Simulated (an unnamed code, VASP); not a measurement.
# CdH2O2: VASP beside the unnamed code, part 2 of 2

Wanted: the spread between two codes on one cell, functional and k mesh.

VASP 6.6.1 and the unnamed code.

So far. Step 2 (unnamed code: single point, HSE06): The run ends at a pressure of -0.83 GPa, with forces up to 1.2 eV/Å.

### Step 3. VASP: single point, HSE06 (continued)

Level of this step: HSE06; plane waves and PAW (Cd, O, H) (VASP).

Numbers of over 12 decimals in the logs are rounded to 6 here.

From OUTCAR (step 3):

```text
ion  position               nearest neighbor table
   1  0.000  0.000  0.000-   2 2.30   3 2.30   3 2.30   2 2.30   2 2.30   3 2.30
   2  0.667  0.333  0.765-   4 0.98   1 2.30   1 2.30   1 2.30
   3  0.333  0.667  0.235-   5 0.98   1 2.30   1 2.30   1 2.30
   4  0.667  0.333  0.553-   2 0.98
   5  0.333  0.667  0.447-   3 0.98

  LATTYP: Found a hexagonal cell.
 ALAT       =     3.5155259648
 C/A-ratio  =     1.3207068690

 Subroutine GETGRP returns: Found 12 space group operations
 (whereof 12 operations were pure point group operations)

The static configuration has the point symmetry D_3d.

 Found     24 irreducible k-points:

   k-points           NKPTS =     24   k-points in BZ     NKDIM =    144   number of bands    NBANDS=     19

   dimension x,y,z NGX =    24 NGY =   24 NGZ =   32
   dimension x,y,z NGXF=    48 NGYF=   48 NGZF=   64

   ENCUT  =  420.0 eV  30.87 Ry    5.56 a.u.   5.87  5.87  7.76*2*pi/ulx,y,z

   NELECT =      26.0000    total number of electrons

 k-points in reciprocal lattice and weights: Automatic mesh
   0.00000000  0.00000000  0.00000000       0.007
   0.16666667  0.00000000  0.00000000       0.042
   0.33333333  0.00000000  0.00000000       0.042
   0.50000000  0.00000000  0.00000000       0.021
   0.16666667  0.16666667  0.00000000       0.042
   0.33333333  0.16666667  0.00000000       0.083
   0.33333333  0.33333333  0.00000000       0.014
   0.00000000  0.00000000  0.25000000       0.014
   0.16666667  0.00000000  0.25000000       0.042
[...]
0.33333333  0.16666667  0.50000000       0.083
   0.33333333  0.33333333  0.50000000       0.014

  exchange ACFDT corr.  =         0.00000000  see jH, gK, PRB 81, 115126

 average (electrostatic) potential at core
       1 -32.4853       2 -67.8356       3 -67.8356       4 -34.1951       5 -34.1951

 E-fermi :  -1.0939

 k-point     1 :       0.0000    0.0000    0.0000
  band No.  band energies     occupation
    ...
      9      -5.4465      2.00000
     10      -2.2989      2.00000
     11      -2.2988      2.00000
     12      -1.5448      2.00000
     13      -1.5447      2.00000
     14       2.1839      0.00000
     15       6.7240      0.00000
     16      11.1125      0.00000
     17      13.7883      0.00000
     18      13.7883      0.00000
    ...

 k-point     2 :       0.1667    0.0000    0.0000
  band No.  band energies     occupation
    ...
      9      -5.3816      2.00000
     10      -3.2223      2.00000
     11      -2.6180      2.00000
     12      -1.8995      2.00000
     13      -1.4245      2.00000
     14       3.3581      0.00000
     15       7.5560      0.00000
     16      10.4842      0.00000
     17      12.0603      0.00000
     18      13.8820      0.00000
    ...

 k-point     3 :       0.3333    0.0000    0.0000
  band No.  band energies     occupation
    ...
      9      -5.1086      2.00000
     10      -4.3015      2.00000
     11      -3.2289      2.00000
     12      -2.9041      2.00000
     13      -1.2554      2.00000
     14       5.4413      0.00000
     15       8.6881      0.00000
     16       9.2103      0.00000
     17      11.0703      0.00000
     18      12.5509      0.00000
    ...

  energy-cutoff  :      420.00
  volume of cell :       49.69
      direct lattice vectors                 reciprocal lattice vectors
     3.515525965  0.000000000  0.000000000     0.284452457  0.164228703  0.000000000
    -1.757762982  3.044534793  0.000000000     0.000000000  0.328457406  0.000000000
     0.000000000  0.000000000  4.642979290     0.000000000  0.000000000  0.215378949

 POSITION                                       TOTAL-FORCE (eV/Angst)
 -----------------------------------------------------------------------------------
      0.00000      0.00000      0.00000         0.000000      0.000000      0.000000
      1.75776      1.01484      3.55090        -0.000000     -0.000000     -1.100579
     -0.00000      2.02969      1.09208         0.000000      0.000000      1.100579
      1.75776      1.01484      2.56682         0.000000      0.000000      0.965271
     -0.00000      2.02969      2.07616         0.000000      0.000000     -0.965271
 -----------------------------------------------------------------------------------
    total drift:                                0.000000     -0.000000      0.000004

  FREE ENERGIE OF THE ION-ELECTRON SYSTEM (eV)
  ---------------------------------------------------
  free  energy   TOTEN  =       -28.2119984899 eV

  energy  without entropy=      -28.2119984899  energy(sigma->0) =      -28.21199849

 total charge
# of ion       s       p       d       tot
------------------------------------------
    1        0.270   0.242   9.704  10.216
    2        1.577   3.562   0.000   5.139
    3        1.577   3.562   0.000   5.139
    4        0.609   0.117   0.000   0.725
    5        0.609   0.117   0.000   0.725
--------------------------------------------------
tot          4.643   7.599   9.704  21.946

[... 3 further parts left out ...]
```

### Step 4. Differences

Known differences besides the PAW data sets themselves: exact exchange at q = 0 is treated differently, which shows on coarse meshes; VASP keeps PBE cores, the unnamed code makes them for the functional; the data sets hold 34 valence electrons in the unnamed code (default PAW (the set named soft_2) files) and 26 in VASP; VASP takes a coarser grid for exact exchange (PRECFOCK = Fast). Total energies have different zeros and are not compared.

The two programs side by side:

```csv
quantity,unnamed code,VASP,difference
gap on the k mesh (eV),3.384,3.364,+0.019
```

Forces (eV/Å; atoms numbered as in POSCAR):

```
atom       unnamed x, y, z          VASP x, y, z
 Cd1   0.000, 0.000, 0.000   0.000, 0.000, 0.000
  O2  0.000, 0.000, -1.175  0.000, 0.000, -1.101
  O3   0.000, 0.000, 1.175   0.000, 0.000, 1.101
  H4   0.000, 0.000, 1.130   0.000, 0.000, 0.965
  H5  0.000, 0.000, -1.130  0.000, 0.000, -0.965
```

The forces differ by 66 meV/Å r.m.s., which is 12.3 % of the r.m.s. force of 0.53 eV/Å (both taken over all components).

### Step 5. What moves the difference

The difference is large enough to ask for its cause, so further runs change the set-up of one program at a time, as the table lists.

```
                                        run  r.m.s. force difference (% of the r.m.s. force)
                                   as above                                               12
         cores kept as stored, as VASP does                                               13
  unnamed's larger PAW set (cutoff 1000 eV)                                               14
norm-conserving potentials (cutoff 1240 eV)                                              8.6
```

Wall times of the further runs, in the table's order: the unnamed code 13 s, the unnamed code 77 s and the unnamed code 82 s, on 4 threads of Arm Neoverse V1, shared host.

### Step 6. Summary of results

| Item | Value |
| --- | --- |
| r.m.s. force difference (single point, HSE06) | 12 % of the r.m.s. force |

**Reading.** The r.m.s. force difference is 12 % of the r.m.s. force (single point, HSE06), beyond the 3 % picked in this series as the mark of a large difference. For single point, HSE06: norm-conserving potentials (cutoff 1240 eV) cuts the r.m.s. force difference from 12 to 8.6 % of the r.m.s. force; whether that points to the cause isn't shown, since only the unnamed code's side was varied. How closely two codes agree says nothing of how well the functional describes the real material.

[Lines on the potential files, build, host, timing and source positions are cut from VASP's logs without a mark.]

[Logs are printed without paths, hosts, clocks, repeated set-up lines and the standing remarks that a program may print on its own settings, such as how far it seeks lower states.]

[Hosts, paths, dates, database ids (printed as entryN), source tags and the programs' standing remarks are cut or masked in the printed files.]
